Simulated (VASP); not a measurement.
# KCdF3 (Pm-3m) in VASP: single point with PBEsol+D4

Aim: the single point of KCdF3 with PBEsol+D4.

Everything below comes from runs of VASP 6.6.1. Logs are shortened: lines on timing, memory, paths and dates and some standing lists are left out, and cuts for length are marked.

**1. The cell of the first run**

Symmetry: Pm-3m, No. 221, cubic system. Conventional cell: a = 4.199 Å, b = 4.199 Å, c = 4.199 Å, α = 90.00°, β = 90.00°, γ = 90.00°. Within 3.9 Å of K (site symmetry m-3m) lie 12 F at 2.97 Å and 8 Cd at 3.64 Å. Within 2.8 Å of Cd (site symmetry m-3m) lie 6 F at 2.10 Å. F (site symmetry 4/mmm) has 2 Cd at 2.10 Å within 2.8 Å.

**2. Single point, PBEsol+D4**

INCAR

```
SYSTEM = KCdF3
PREC     = Accurate       ! precision mode
ENCUT    = 700            ! plane-wave cutoff, eV
EDIFF    = 1E-6           ! SCF threshold, eV
ISMEAR   = 0              ! smearing method
SIGMA    = 0.01           ! smearing width, eV
LREAL    = .False.        ! projectors in reciprocal space
LASPH    = .True.         ! aspherical terms in the spheres
NELM     = 120            ! most SCF steps
ALGO     = Normal         ! electronic algorithm
ISIF     = 2              ! what is computed and relaxed
LWAVE    = .False.        ! write WAVECAR
LCHARG   = .False.        ! write CHGCAR
GGA      = PS             ! functional
IVDW     = 13             ! dispersion correction
NBANDS   = 33             ! bands
GGA_COMPAT= .False.
```

KPOINTS

```
regular mesh
0
Gamma
  4 4 4
  0 0 0
```

POSCAR

```
KCdF3
1.0
    4.1992856692      0.0000000000      0.0000000000
    0.0000000000      4.1992856692      0.0000000000
    0.0000000000      0.0000000000      4.1992856692
K Cd F
1 1 3
Direct
    0.0000000000      0.0000000000      0.0000000000
    0.5000000000      0.5000000000      0.5000000000
    0.0000000000      0.5000000000      0.5000000000
    0.5000000000      0.0000000000      0.5000000000
    0.5000000000      0.5000000000      0.0000000000
```

Potentials or basis: VASP PAW PBE potentials, release 64 (K_sv, Cd_sv_GW, F).

Command:

```
$ cat potpaw_PBE.64/K_sv/POTCAR potpaw_PBE.64/Cd_sv_GW/POTCAR potpaw_PBE.64/F/POTCAR > POTCAR
$ mpirun -np 1 vasp_std > vasp.out
```

OUTCAR:

```text
SYSTEM = KCdF3
   PREC = Accurate
   ENCUT = 700
   EDIFF = 1E-6
   ISMEAR = 0
   LREAL = .False.
   LASPH = .True.
   NELM = 120
   ISIF = 2
   GGA = PS
   IVDW = 13

 ion  position               nearest neighbor table
   1  0.000  0.000  0.000-
   2  0.500  0.500  0.500-   3 2.10   4 2.10   5 2.10   5 2.10   4 2.10   3 2.10
   3  0.000  0.500  0.500-   2 2.10   2 2.10
   4  0.500  0.000  0.500-   2 2.10   2 2.10
   5  0.500  0.500  0.000-   2 2.10   2 2.10

  LATTYP: Found a simple cubic cell.
 ALAT       =     4.1992856692

  Lattice vectors:

 A1 = (   4.1992856692,   0.0000000000,   0.0000000000)
 A2 = (   0.0000000000,   4.1992856692,   0.0000000000)
 A3 = (   0.0000000000,   0.0000000000,   4.1992856692)

Analysis of symmetry for initial positions (statically):
=====================================================================
 Subroutine PRICEL returns:
 Original cell was already a primitive cell.

 Routine SETGRP: Setting up the symmetry group for a
 simple cubic supercell.

 Subroutine GETGRP returns: Found 48 space group operations
 (whereof 48 operations were pure point group operations)
 out of a pool of 48 trial point group operations.

The static configuration has the point symmetry O_h .

Analysis of symmetry for dynamics (positions and initial velocities):
=====================================================================
 Subroutine PRICEL returns:
 Original cell was already a primitive cell.

 Routine SETGRP: Setting up the symmetry group for a
 simple cubic supercell.

 Subroutine GETGRP returns: Found 48 space group operations
 (whereof 48 operations were pure point group operations)
 out of a pool of 48 trial point group operations.

The dynamic configuration has the point symmetry O_h .

 Subroutine INISYM returns: Found 48 space group operations
 (whereof 48 operations are pure point group operations),
 and found     1 'primitive' translations

----------------------------------------------------------------------------------------

                                     Primitive cell

  volume of cell :      74.0502

  direct lattice vectors                    reciprocal lattice vectors
     4.199285669  0.000000000  0.000000000     0.238135740  0.000000000  0.000000000
     0.000000000  4.199285669  0.000000000     0.000000000  0.238135740  0.000000000
     0.000000000  0.000000000  4.199285669     0.000000000  0.000000000  0.238135740

  length of vectors
     4.199285669  4.199285669  4.199285669     0.238135740  0.238135740  0.238135740

  position of ions in fractional coordinates (direct lattice)
     0.000000000  0.000000000  0.000000000
     0.500000000  0.500000000  0.500000000
     0.000000000  0.500000000  0.500000000
     0.500000000  0.000000000  0.500000000
     0.500000000  0.500000000  0.000000000

  ion indices of the primitive-cell ions
   primitive index   ion index
                 1           1
                 2           2
                 3           3
                 4           4
                 5           5

----------------------------------------------------------------------------------------

 KPOINTS: regular mesh

Automatic generation of k-mesh.
 Grid dimensions read from file:
 generate k-points for:    4    4    4

 Generating k-lattice:

  Cartesian coordinates                     Fractional coordinates (reciprocal lattice)
     0.059533935  0.000000000  0.000000000     0.250000000  0.000000000  0.000000000
     0.000000000  0.059533935  0.000000000     0.000000000  0.250000000  0.000000000
     0.000000000  0.000000000  0.059533935     0.000000000  0.000000000  0.250000000

  Length of vectors
     0.059533935  0.059533935  0.059533935

  Shift w.r.t. Gamma in fractional coordinates (k-lattice)
     0.000000000  0.000000000  0.000000000

 Subroutine IBZKPT returns following result:
 ===========================================

 Found     10 irreducible k-points:

 Following reciprocal coordinates:
            Coordinates               Weight
  0.000000  0.000000  0.000000      1.000000
  0.250000  0.000000  0.000000      6.000000
  0.500000  0.000000  0.000000      3.000000
  0.250000  0.250000  0.000000     12.000000
  0.500000  0.250000  0.000000     12.000000
  0.500000  0.500000  0.000000      3.000000
  0.250000  0.250000  0.250000      8.000000
  0.500000  0.250000  0.250000     12.000000
  0.500000  0.500000  0.250000      6.000000
  0.500000  0.500000  0.500000      1.000000
   k-points           NKPTS =     10   k-points in BZ     NKDIM =     10   number of bands    NBANDS=     33
   number of dos      NEDOS =    301   number of ions     NIONS =      5
   total plane-waves  NPLWV =  46656
   dimension x,y,z NGX =    36 NGY =   36 NGZ =   36
   dimension x,y,z NGXF=    72 NGYF=   72 NGZF=   72
   ions per type =               1   1   3
   NGX,Y,Z   is equivalent  to a cutoff of  14.25, 14.25, 14.25 a.u.
   NGXF,Y,Z  is equivalent  to a cutoff of  28.50, 28.50, 28.50 a.u.
 SYSTEM =  KCdF3
   PREC   = accura    normal or accurate (medium, high low for compatibility)
   ISTART =      0    job   : 0-new  1-cont  2-samecut
   ICHARG =      2    charge: 1-file 2-atom 10-const
   ISPIN  =      1    spin polarized calculation?
   LNONCOLLINEAR =      F non collinear calculations
   LSORBIT =      F    spin-orbit coupling
   LASPH  =      T    aspherical Exc in radial PAW
   ENCUT  =  700.0 eV  51.45 Ry    7.17 a.u.   9.06  9.06  9.06*2*pi/ulx,y,z
   NELM   =    120;   NELMIN=  2; NELMDL= -5     # of ELM steps
   EDIFF  = 0.1E-05   stopping-criterion for ELM
   LREAL  =      F    real-space projection
   EDIFFG = 0.1E-04   stopping-criterion for IOM
   NSW    =      0    number of steps for IOM
   IBRION =     -1    ionic relax: 0-MD 1-quasi-New 2-CG
   NFREE  =      0    steps in history (QN), initial steepest desc. (CG)
   ISIF   =      2    stress and relaxation
   ISYM   =      2    0-nonsym 1-usesym 2-fastsym
   POTIM  = 0.5000    time-step for ionic-motion
   TEBEG  =    0.0;   TEEND  =   0.0 temperature during run
   PSTRESS=    0.0 pullay stress
   NELECT =      50.0000    total number of electrons
   NUPDOWN=      -1.0000    fix difference up-down
   EMIN   =  10.00;   EMAX   =-10.00  energy-range for DOS
   EFERMI =   0.00;   METHOD = LEGACY
   ISMEAR =     0;   SIGMA  =   0.01  broadening in eV -4-tet -1-fermi 0-gaus
   EFERMI_NEDOS =   21; number of points for ismear=-14 and -15
   IALGO  =     38    algorithm
   IMIX   =      4    mixing-type and parameters
     AMIX     =   0.40;   BMIX     =  1.00
     AMIX_MAG =   1.60;   BMIX_MAG =  1.00
  volume/ion in A,a.u.               =      14.81        99.94
  Fermi-wavevector in a.u.,A,eV,Ry     =   1.436226  2.714073 28.065346  2.062745
  Thomas-Fermi vector in A             =   2.555438
   LORBIT       =      0    0 simple, 1 ext, 2 COOP (PROOUT), +10 PAW based schemes
   GGA     = PS    functional components
   LHFCALC =     F    Hartree Fock is set to
   AEXX    =    0.0000 exact exchange contribution
   IVDW    =    13    specifies the selected vdW correction
   LEPSILON=     F    determine dielectric tensor
   LRPA    =     F    only Hartree local field effects (RPA)
 non-spin polarized calculation
 Gauss-broadening in eV      SIGMA  =   0.01
  energy-cutoff  :      700.00
  volume of cell :       74.05
 maximum number of plane-waves:      3136
   NGX = 19   NGY = 19   NGZ = 19

 number of electron      50.0000049 magnetization

 Free energy of the ion-electron system (eV)
  ---------------------------------------------------
  ext. energy  EPLUGINS =         0.00000000
  ---------------------------------------------------
  free energy    TOTEN  =       -19.99597998 eV

  energy without entropy =      -19.99597998  energy(sigma->0) =      -19.99597998

 E-fermi :   0.9740     XC(G=0):  -9.9710

 val. band max:        0.8030699801   @ k =   0.5000   0.5000   0.5000
 cond. band min:       3.7562652959   @ k =   0.0000   0.0000   0.0000
 fundamental gap:      2.9531953158
 Fermi energy:         0.9740409395

 k-point     1 :       0.0000    0.0000    0.0000
  band No.  band energies     occupation
      1     -98.3348      2.00000
      2     -59.4937      2.00000
      3     -59.4937      2.00000
      4     -59.4937      2.00000
      5     -27.2434      2.00000
      6     -21.2167      2.00000
[... 25 lines left out ...]
     32      10.6681      0.00000
     33      13.3004      0.00000

 k-point     2 :       0.2500    0.0000    0.0000
  band No.  band energies     occupation
      1     -98.3348      2.00000
      2     -59.4941      2.00000
      3     -59.4937      2.00000
      4     -59.4937      2.00000
      5     -27.2373      2.00000
      6     -21.1600      2.00000
[... 25 lines left out ...]
     32      10.7306      0.00000
     33      13.2929      0.00000

 k-point     3 :       0.5000    0.0000    0.0000
  band No.  band energies     occupation
      1     -98.3348      2.00000
      2     -59.4944      2.00000
      3     -59.4937      2.00000
      4     -59.4937      2.00000
      5     -27.2311      2.00000
      6     -21.1065      2.00000
[... 25 lines left out ...]
     32      11.9072      0.00000
     33      11.9982      0.00000

 k-point     4 :       0.2500    0.2500    0.0000
  band No.  band energies     occupation
      1     -98.3348      2.00000
      2     -59.4941      2.00000
      3     -59.4941      2.00000
      4     -59.4937      2.00000
      5     -27.2319      2.00000
      6     -21.0955      2.00000
[... 169 lines left out ...]
     32      11.4407      0.00000
     33      11.9521      0.00000

 k-point     9 :       0.5000    0.5000    0.2500
  band No.  band energies     occupation
      1     -98.3348      2.00000
      2     -59.4944      2.00000
      3     -59.4944      2.00000
      4     -59.4940      2.00000
      5     -27.2185      2.00000
      6     -20.8765      2.00000
[... 25 lines left out ...]
     32      11.7023      0.00000
     33      11.7028      0.00000

 k-point    10 :       0.5000    0.5000    0.5000
  band No.  band energies     occupation
      1     -98.3348      2.00000
      2     -59.4944      2.00000
      3     -59.4944      2.00000
      4     -59.4944      2.00000
      5     -27.2151      2.00000
      6     -20.8031      2.00000
[... 25 lines left out ...]
     32      11.9759      0.00000
     33      12.3504      0.00000

------------------------ aborting loop because EDIFF is reached ----------------------------------------

  DFT-D4 for vdW energy calculation

  Edisp (eV):   -0.36207

  FORCE on cell =-STRESS in cart. coord.  units (eV):
  Direction    XX          YY          ZZ          XY          YZ          ZX
  --------------------------------------------------------------------------------------
  -------------------------------------------------------------------------------------
  Total       4.68527     4.68527     4.68527    -0.00000     0.00000    -0.00000
  in kB     101.37223   101.37223   101.37223    -0.00000     0.00000    -0.00000
  external pressure =      101.37 kB  Pullay stress =        0.00 kB

 VOLUME and BASIS-vectors are now :
 -----------------------------------------------------------------------------
  energy-cutoff  :      700.00
  volume of cell :       74.05
      direct lattice vectors                 reciprocal lattice vectors
     4.199285669  0.000000000  0.000000000     0.238135740  0.000000000  0.000000000
     0.000000000  4.199285669  0.000000000     0.000000000  0.238135740  0.000000000
     0.000000000  0.000000000  4.199285669     0.000000000  0.000000000  0.238135740

 POSITION                                       TOTAL-FORCE (eV/Angst)
 -----------------------------------------------------------------------------------
      0.00000      0.00000      0.00000         0.000000      0.000000      0.000000
      2.09964      2.09964      2.09964         0.000000      0.000000      0.000000
      0.00000      2.09964      2.09964         0.000000      0.000000      0.000000
      2.09964      0.00000      2.09964         0.000000      0.000000      0.000000
      2.09964      2.09964      0.00000         0.000000      0.000000      0.000000
 -----------------------------------------------------------------------------------
    total drift:                                0.000000      0.000000      0.000000

  FREE ENERGIE OF THE ION-ELECTRON SYSTEM (eV)
  ---------------------------------------------------
  free  energy   TOTEN  =       -20.3580462195 eV

  energy  without entropy=      -20.3580462195  energy(sigma->0) =      -20.35804622
```

Wall time 55 s (1 thread of Intel Xeon 6975P-C (Granite Rapids), shared host); peak memory 0.23 GiB.

Results:

* Free energy: -20.3580 eV
* Pressure: 10.1 GPa
* Band gap on the k mesh: 2.95 eV (least direct gap 5.63 eV)
* Dispersion energy per atom: -0.072 eV

Caveat: the cell stands under pressure; the PAW data sets were made with another functional, which shifts forces and pressure a little. A k mesh can miss the band edges.
